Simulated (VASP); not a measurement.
# YAl2 (Fd-3m) in VASP: settings compared

The runs below take YAl2 through single point, with LDA, PBEsol+D3(BJ).

All numbers are computed with VASP 6.6.1; they aren't measurements. Logs are shortened: lines on timing, memory, paths and dates and some standing lists are left out, and cuts for length are marked.

## Step 1: The cell of the first run

The structure is cubic, space group Fd-3m (No. 227). The conventional cell has a = 7.748 Å, b = 7.748 Å, c = 7.748 Å, α = 90.00°, β = 90.00°, γ = 90.00°. Y (site symmetry -43m) has 12 Al at 3.21 Å and 4 Y at 3.35 Å within 4.2 Å. Within 3.6 Å of Al (site symmetry -3m) lie 6 Al at 2.74 Å and 6 Y at 3.21 Å.

## Step 2: Single point, LDA

File INCAR:

```
PREC     = Accurate       # precision mode
ENCUT    = 500            # plane-wave cutoff, eV
EDIFF    = 1E-6           # SCF threshold, eV
ISMEAR   = 1              # smearing method
SIGMA    = 0.05           # smearing width, eV
LREAL    = F              # projectors in reciprocal space
LASPH    = T              # aspherical terms in the spheres
NELM     = 120            # most SCF steps
ALGO     = Normal         # electronic algorithm
ISIF     = 2              # what is computed and relaxed
LWAVE    = F              # write WAVECAR
LCHARG   = F              # write CHGCAR
GGA      = CA             # functional
NBANDS   = 26             # bands
GGA_COMPAT= F
```

File KPOINTS:

```
Automatic mesh
0
Gamma
  4 4 4
```

File POSCAR:

```
YAl2
1.0
    0.0000000000      3.8738942585      3.8738942585
    3.8738942585      0.0000000000      3.8738942585
    3.8738942585      3.8738942585      0.0000000000
Y Al
2 4
Direct
    0.7500000000      0.7500000000      0.7500000000
    0.5000000000      0.5000000000      0.5000000000
    0.1250000000      0.6250000000      0.1250000000
    0.1250000000      0.1250000000      0.6250000000
    0.6250000000      0.1250000000      0.1250000000
    0.1250000000      0.1250000000      0.1250000000
```

Potentials or basis: VASP PAW LDA potentials, release 64 (Y_sv, Al).

Run with:

```
$ cat potpaw_LDA.64/Y_sv/POTCAR potpaw_LDA.64/Al/POTCAR > POTCAR
$ mpirun -np 1 vasp_std > vasp.out
```

OUTCAR:

```text
PREC = Accurate
   ENCUT = 500
   EDIFF = 1E-6
   ISMEAR = 1
   LREAL = F
   LASPH = T
   NELM = 120
   ISIF = 2
   GGA = CA

 ion  position               nearest neighbor table
   1  0.750  0.750  0.750-   3 3.21   5 3.21   4 3.21   3 3.21   5 3.21   6 3.21   4 3.21   5 3.21
                             6 3.21   3 3.21   4 3.21   6 3.21   2 3.35   2 3.35   2 3.35   2 3.35
   2  0.500  0.500  0.500-   3 3.21   5 3.21   6 3.21   4 3.21   5 3.21   6 3.21   3 3.21   5 3.21
                             6 3.21   3 3.21   4 3.21   4 3.21   1 3.35   1 3.35   1 3.35   1 3.35
   3  0.125  0.625  0.125-   6 2.74   4 2.74   4 2.74   5 2.74   6 2.74   5 2.74   1 3.21   2 3.21
                             2 3.21   1 3.21   2 3.21   1 3.21
   4  0.125  0.125  0.625-   6 2.74   3 2.74   5 2.74   6 2.74   3 2.74   5 2.74   1 3.21   2 3.21
                             2 3.21   1 3.21   2 3.21   1 3.21
   5  0.625  0.125  0.125-   6 2.74   4 2.74   3 2.74   3 2.74   4 2.74   6 2.74   1 3.21   2 3.21
                             1 3.21   2 3.21   1 3.21   2 3.21
   6  0.125  0.125  0.125-   3 2.74   4 2.74   5 2.74   4 2.74   3 2.74   5 2.74   2 3.21   1 3.21
                             2 3.21   1 3.21   2 3.21   1 3.21

  LATTYP: Found a face centered cubic cell.
 ALAT       =     7.7477885170

  Lattice vectors:

 A1 = (   0.0000000000,   3.8738942585,   3.8738942585)
 A2 = (   3.8738942585,   0.0000000000,   3.8738942585)
 A3 = (   3.8738942585,   3.8738942585,   0.0000000000)

Analysis of symmetry for initial positions (statically):
=====================================================================
 Subroutine PRICEL returns:
 Original cell was already a primitive cell.

 Routine SETGRP: Setting up the symmetry group for a
 face centered cubic supercell.

 Subroutine GETGRP returns: Found 48 space group operations
 (whereof 24 operations were pure point group operations)
 out of a pool of 48 trial point group operations.

The static configuration has the point symmetry T_d .
 The point group associated with its full space group is O_h .

Analysis of symmetry for dynamics (positions and initial velocities):
=====================================================================
 Subroutine PRICEL returns:
 Original cell was already a primitive cell.

 Routine SETGRP: Setting up the symmetry group for a
 face centered cubic supercell.

 Subroutine GETGRP returns: Found 48 space group operations
 (whereof 24 operations were pure point group operations)
 out of a pool of 48 trial point group operations.

The dynamic configuration has the point symmetry T_d .
 The point group associated with its full space group is O_h .

 Subroutine INISYM returns: Found 48 space group operations
 (whereof 24 operations are pure point group operations),
 and found     1 'primitive' translations

----------------------------------------------------------------------------------------

                                     Primitive cell

  volume of cell :     116.2715

  direct lattice vectors                    reciprocal lattice vectors
     0.000000000  3.873894259  3.873894259    -0.129069088  0.129069088  0.129069088
     3.873894259  0.000000000  3.873894259     0.129069088 -0.129069088  0.129069088
     3.873894259  3.873894259  0.000000000     0.129069088  0.129069088 -0.129069088

  length of vectors
     5.478513800  5.478513800  5.478513800     0.223554219  0.223554219  0.223554219

  position of ions in fractional coordinates (direct lattice)
     0.750000000  0.750000000  0.750000000
     0.500000000  0.500000000  0.500000000
     0.125000000  0.625000000  0.125000000
     0.125000000  0.125000000  0.625000000
     0.625000000  0.125000000  0.125000000
     0.125000000  0.125000000  0.125000000

  ion indices of the primitive-cell ions
   primitive index   ion index
                 1           1
                 2           2
                 3           3
                 4           4
                 5           5
                 6           6

----------------------------------------------------------------------------------------

 KPOINTS: Automatic mesh

Automatic generation of k-mesh.
 Grid dimensions read from file:
 generate k-points for:    4    4    4

 Generating k-lattice:

  Cartesian coordinates                     Fractional coordinates (reciprocal lattice)
    -0.032267272  0.032267272  0.032267272     0.250000000  0.000000000  0.000000000
     0.032267272 -0.032267272  0.032267272     0.000000000  0.250000000  0.000000000
     0.032267272  0.032267272 -0.032267272     0.000000000  0.000000000  0.250000000

  Length of vectors
     0.055888555  0.055888555  0.055888555

  Shift w.r.t. Gamma in fractional coordinates (k-lattice)
     0.000000000  0.000000000  0.000000000

 Subroutine IBZKPT returns following result:
 ===========================================

 Found      8 irreducible k-points:

 Following reciprocal coordinates:
            Coordinates               Weight
  0.000000  0.000000  0.000000      1.000000
  0.250000  0.000000  0.000000      8.000000
  0.500000  0.000000  0.000000      4.000000
  0.250000  0.250000  0.000000      6.000000
  0.500000  0.250000  0.000000     24.000000
 -0.250000  0.250000  0.000000     12.000000
  0.500000  0.500000  0.000000      3.000000
 -0.250000  0.500000  0.250000      6.000000
   k-points           NKPTS =      8   k-points in BZ     NKDIM =      8   number of bands    NBANDS=     26
   number of dos      NEDOS =    301   number of ions     NIONS =      6
   total plane-waves  NPLWV =  64000
   dimension x,y,z NGX =    40 NGY =   40 NGZ =   40
   dimension x,y,z NGXF=    80 NGYF=   80 NGZF=   80
   ions per type =               2   4
   NGX,Y,Z   is equivalent  to a cutoff of  12.14, 12.14, 12.14 a.u.
   NGXF,Y,Z  is equivalent  to a cutoff of  24.28, 24.28, 24.28 a.u.
 SYSTEM =  unknown system
   PREC   = accura    normal or accurate (medium, high low for compatibility)
   ISTART =      0    job   : 0-new  1-cont  2-samecut
   ICHARG =      2    charge: 1-file 2-atom 10-const
   ISPIN  =      1    spin polarized calculation?
   LNONCOLLINEAR =      F non collinear calculations
   LSORBIT =      F    spin-orbit coupling
   LASPH  =      T    aspherical Exc in radial PAW
   ENCUT  =  500.0 eV  36.75 Ry    6.06 a.u.   9.99  9.99  9.99*2*pi/ulx,y,z
   NELM   =    120;   NELMIN=  2; NELMDL= -5     # of ELM steps
   EDIFF  = 0.1E-05   stopping-criterion for ELM
   LREAL  =      F    real-space projection
   EDIFFG = 0.1E-04   stopping-criterion for IOM
   NSW    =      0    number of steps for IOM
   IBRION =     -1    ionic relax: 0-MD 1-quasi-New 2-CG
   NFREE  =      0    steps in history (QN), initial steepest desc. (CG)
   ISIF   =      2    stress and relaxation
   ISYM   =      2    0-nonsym 1-usesym 2-fastsym
   POTIM  = 0.5000    time-step for ionic-motion
   TEBEG  =    0.0;   TEEND  =   0.0 temperature during run
   PSTRESS=    0.0 pullay stress
   NELECT =      34.0000    total number of electrons
   NUPDOWN=      -1.0000    fix difference up-down
   EMIN   =  10.00;   EMAX   =-10.00  energy-range for DOS
   EFERMI =   0.00;   METHOD = LEGACY
   ISMEAR =     1;   SIGMA  =   0.05  broadening in eV -4-tet -1-fermi 0-gaus
   EFERMI_NEDOS =   21; number of points for ismear=-14 and -15
   IALGO  =     38    algorithm
   IMIX   =      4    mixing-type and parameters
     AMIX     =   0.40;   BMIX     =  1.00
     AMIX_MAG =   1.60;   BMIX_MAG =  1.00
  volume/ion in A,a.u.               =      19.38       130.77
  Fermi-wavevector in a.u.,A,eV,Ry     =   1.086618  2.053409 16.064911  1.180738
  Thomas-Fermi vector in A             =   2.222758
   LORBIT       =      0    0 simple, 1 ext, 2 COOP (PROOUT), +10 PAW based schemes
   GGA     = CA    functional components
   LHFCALC =     F    Hartree Fock is set to
   AEXX    =    0.0000 exact exchange contribution
   IVDW    =     0    specifies the selected vdW correction
   LEPSILON=     F    determine dielectric tensor
   LRPA    =     F    only Hartree local field effects (RPA)
 non-spin polarized calculation
 Methfessel and Paxton  Order N= 1 SIGMA  =   0.05
  energy-cutoff  :      500.00
  volume of cell :      116.27
 maximum number of plane-waves:      2996
   NGX = 19   NGY = 19   NGZ = 19

 number of electron      33.9999999 magnetization

 Free energy of the ion-electron system (eV)
  ---------------------------------------------------
  ext. energy  EPLUGINS =         0.00000000
  ---------------------------------------------------
  free energy    TOTEN  =       -34.11176397 eV

  energy without entropy =      -34.10997023  energy(sigma->0) =      -34.11116606

 E-fermi :   6.0406     XC(G=0): -10.5217

 val. band max:        6.0183673888   @ k =   0.5000   0.2500   0.0000
 cond. band min:       6.0959087986   @ k =   0.5000   0.5000   0.0000
 fundamental gap:      0.0775414097
 Fermi energy:         6.0406142803

 k-point     1 :       0.0000    0.0000    0.0000
  band No.  band energies     occupation
      1     -35.8848      2.00000
      2     -35.7811      2.00000
      3     -16.1853      2.00000
      4     -16.1853      2.00000
      5     -16.1853      2.00000
      6     -15.8976      2.00000
[... 18 lines left out ...]
     25      10.5598      0.00000
     26      10.5598      0.00000

 k-point     2 :       0.2500    0.0000    0.0000
  band No.  band energies     occupation
      1     -35.8740      2.00000
      2     -35.7920      2.00000
      3     -16.2057      2.00000
      4     -16.2057      2.00000
      5     -16.1924      2.00000
      6     -15.8993      2.00000
[... 18 lines left out ...]
     25      10.2650      0.00000
     26      10.2651      0.00000

 k-point     3 :       0.5000    0.0000    0.0000
  band No.  band energies     occupation
      1     -35.8589      2.00000
      2     -35.8071      2.00000
      3     -16.2238      2.00000
      4     -16.2238      2.00000
      5     -16.2024      2.00000
      6     -15.8978      2.00000
[... 18 lines left out ...]
     25      10.2391      0.00000
     26      10.2392      0.00000

 k-point     4 :       0.2500    0.2500    0.0000
  band No.  band energies     occupation
      1     -35.8697      2.00000
      2     -35.7963      2.00000
      3     -16.2286      2.00000
      4     -16.2286      2.00000
      5     -16.1464      2.00000
      6     -15.9465      2.00000
[... 18 lines left out ...]
     25       9.7558      0.00000
     26      10.3710      0.00000

 k-point     5 :       0.5000    0.2500    0.0000
  band No.  band energies     occupation
      1     -35.8513      2.00000
      2     -35.8147      2.00000
      3     -16.2633      2.00000
      4     -16.2449      2.00000
      5     -16.1201      2.00000
      6     -15.9749      2.00000
[... 18 lines left out ...]
     25      10.1014      0.00000
     26      10.8594      0.00000

 k-point     6 :      -0.2500    0.2500    0.0000
  band No.  band energies     occupation
      1     -35.8589      2.00000
      2     -35.8071      2.00000
      3     -16.2596      2.00000
      4     -16.2240      2.00000
      5     -16.1477      2.00000
      6     -15.9446      2.00000
[... 18 lines left out ...]
     25       9.9086      0.00000
     26      10.0963      0.00000

 k-point     7 :       0.5000    0.5000    0.0000
  band No.  band energies     occupation
      1     -35.8330      2.00000
      2     -35.8330      2.00000
      3     -16.2641      2.00000
      4     -16.2641      2.00000
      5     -16.0512      2.00000
      6     -16.0512      2.00000
[... 18 lines left out ...]
     25      10.8199      0.00000
     26      10.8200      0.00000

 k-point     8 :      -0.2500    0.5000    0.2500
  band No.  band energies     occupation
      1     -35.8330      2.00000
      2     -35.8330      2.00000
      3     -16.2669      2.00000
      4     -16.2669      2.00000
      5     -16.0470      2.00000
      6     -16.0470      2.00000
[... 18 lines left out ...]
     25      10.4153      0.00000
     26      10.4153      0.00000

------------------------ aborting loop because EDIFF is reached ----------------------------------------

  FORCE on cell =-STRESS in cart. coord.  units (eV):
  Direction    XX          YY          ZZ          XY          YZ          ZX
  --------------------------------------------------------------------------------------
  -------------------------------------------------------------------------------------
  Total        0.0139227      0.0139227      0.0139227     -0.0000000      0.0000000     -0.0000000
  in kB        0.1918492      0.1918492      0.1918492     -0.0000000      0.0000000     -0.0000000
  external PRESSURE =       0.1918492 kB  Pullay stress =       0.0000000 kB

 VOLUME and BASIS-vectors are now :
 -----------------------------------------------------------------------------
  energy-cutoff  :      500.00
  volume of cell :      116.27
      direct lattice vectors                 reciprocal lattice vectors
     0.000000000  3.873894259  3.873894259    -0.129069088  0.129069088  0.129069088
     3.873894259  0.000000000  3.873894259     0.129069088 -0.129069088  0.129069088
     3.873894259  3.873894259  0.000000000     0.129069088  0.129069088 -0.129069088

 POSITION                                       TOTAL-FORCE (eV/Angst)
 -----------------------------------------------------------------------------------
      5.81084      5.81084      5.81084        -0.000000     -0.000000     -0.000000
      3.87389      3.87389      3.87389         0.000000      0.000000      0.000000
      2.90542      0.96847      2.90542         0.000000     -0.000000     -0.000000
      2.90542      2.90542      0.96847         0.000000     -0.000000     -0.000000
      0.96847      2.90542      2.90542         0.000000     -0.000000     -0.000000
      0.96847      0.96847      0.96847         0.000000     -0.000000     -0.000000
 -----------------------------------------------------------------------------------
    total drift:                               -0.000000     -0.000000      0.000000

  FREE ENERGIE OF THE ION-ELECTRON SYSTEM (eV)
  ---------------------------------------------------
  free  energy   TOTEN  =       -34.1117639719 eV

  energy  without entropy=      -34.1099702278  energy(sigma->0) =      -34.11116606
```

It took 23 s on 1 thread of Intel Xeon (Emerald Rapids), shared host; peak memory 0.21 GiB.

What came out:

| Property | Result |
| --- | --- |
| Free energy | -34.1118 eV |
| Pressure | 0.0 GPa |
| Band gap on the k mesh | zero (bands 17 and 18 overlap by 2.81 eV) |

Levels at points of the mesh, in eV from the Fermi level:
```tsv
k point	band 14	band 15	band 16	band 17	band 18	band 19	band 20	band 21
(0.00, 0.00, 0.00)	-2.35	-2.35	-2.35	-2.06	-2.06	0.70	2.70	2.70
(0.50, 0.00, 0.00)	-1.65	-1.65	-0.26	-0.10	-0.10	1.97	1.97	2.18
(0.50, 0.50, 0.00)	-3.30	0.06	0.06	0.75	0.75	0.85	0.85	1.11
```

## Step 3: Single point, PBEsol+D3(BJ)

This run uses another cell than the first one, of 19.21 Å³/atom.

File INCAR:

```
SYSTEM = YAl2
  ALGO = Normal
  EDIFF = 1E-6
  ENCUT = 500
  GGA = PS
  GGA_COMPAT = .False.
  ISIF = 2
  ISMEAR = 1
  IVDW = 12
  LASPH = .True.
  LCHARG = .True.
  LELF = .True.
  LREAL = .False.
  LVHAR = .True.
  LWAVE = .False.
  NBANDS = 26
  NELM = 120
  PREC = Accurate
  SIGMA = 0.05
```

File KPOINTS:

```
k-points
0
Gamma
  4 4 4
  0 0 0
```

POSCAR: that of step 2 with these lines changed.

```diff
@@ -2,5 +2,5 @@
 1.0
-    0.0000000000      3.8738942585      3.8738942585
-    3.8738942585      0.0000000000      3.8738942585
-    3.8738942585      3.8738942585      0.0000000000
+    0.0000000000      3.8625579962      3.8625579962
+    3.8625579962      0.0000000000      3.8625579962
+    3.8625579962      3.8625579962      0.0000000000
 Y Al
```

Potentials or basis: VASP PAW PBE potentials, release 64 (Y_sv, Al).

Run with:

```
$ cat potpaw_PBE.64/Y_sv/POTCAR potpaw_PBE.64/Al/POTCAR > POTCAR
$ mpirun -np 1 vasp_std > vasp.out
```

Run time: 56 s. Hardware: 1 thread of Intel Xeon 8481C, shared host; peak memory 0.25 GiB.

It converged, with:

```
Free energy                : -35.6356 eV
Pressure                   : 0.0 GPa
Band gap on the k mesh     : zero (bands 17 and 18 overlap by 2.86 eV)
Dispersion energy per atom : -0.383 eV
```

Levels at points of the mesh, in eV from the Fermi level:
```tsv
k point	band 13	band 14	band 15	band 16	band 17	band 18	band 19	band 20	band 21	band 22
(0.00, 0.00, 0.00)	-2.65	-2.39	-2.39	-2.39	-2.09	-2.09	0.70	2.75	2.75	2.75
(0.50, 0.00, 0.00)	-3.41	-1.68	-1.68	-0.27	-0.10	-0.10	1.98	1.98	2.16	3.42
(0.50, 0.50, 0.00)	-3.34	-3.34	0.05	0.05	0.77	0.77	0.85	0.85	1.10	1.10
```

Caveat: the PAW data sets were made with another functional, which shifts forces and pressure a little.

The gap in the log of VASP goes by the Fermi energy; the results here count the filled bands.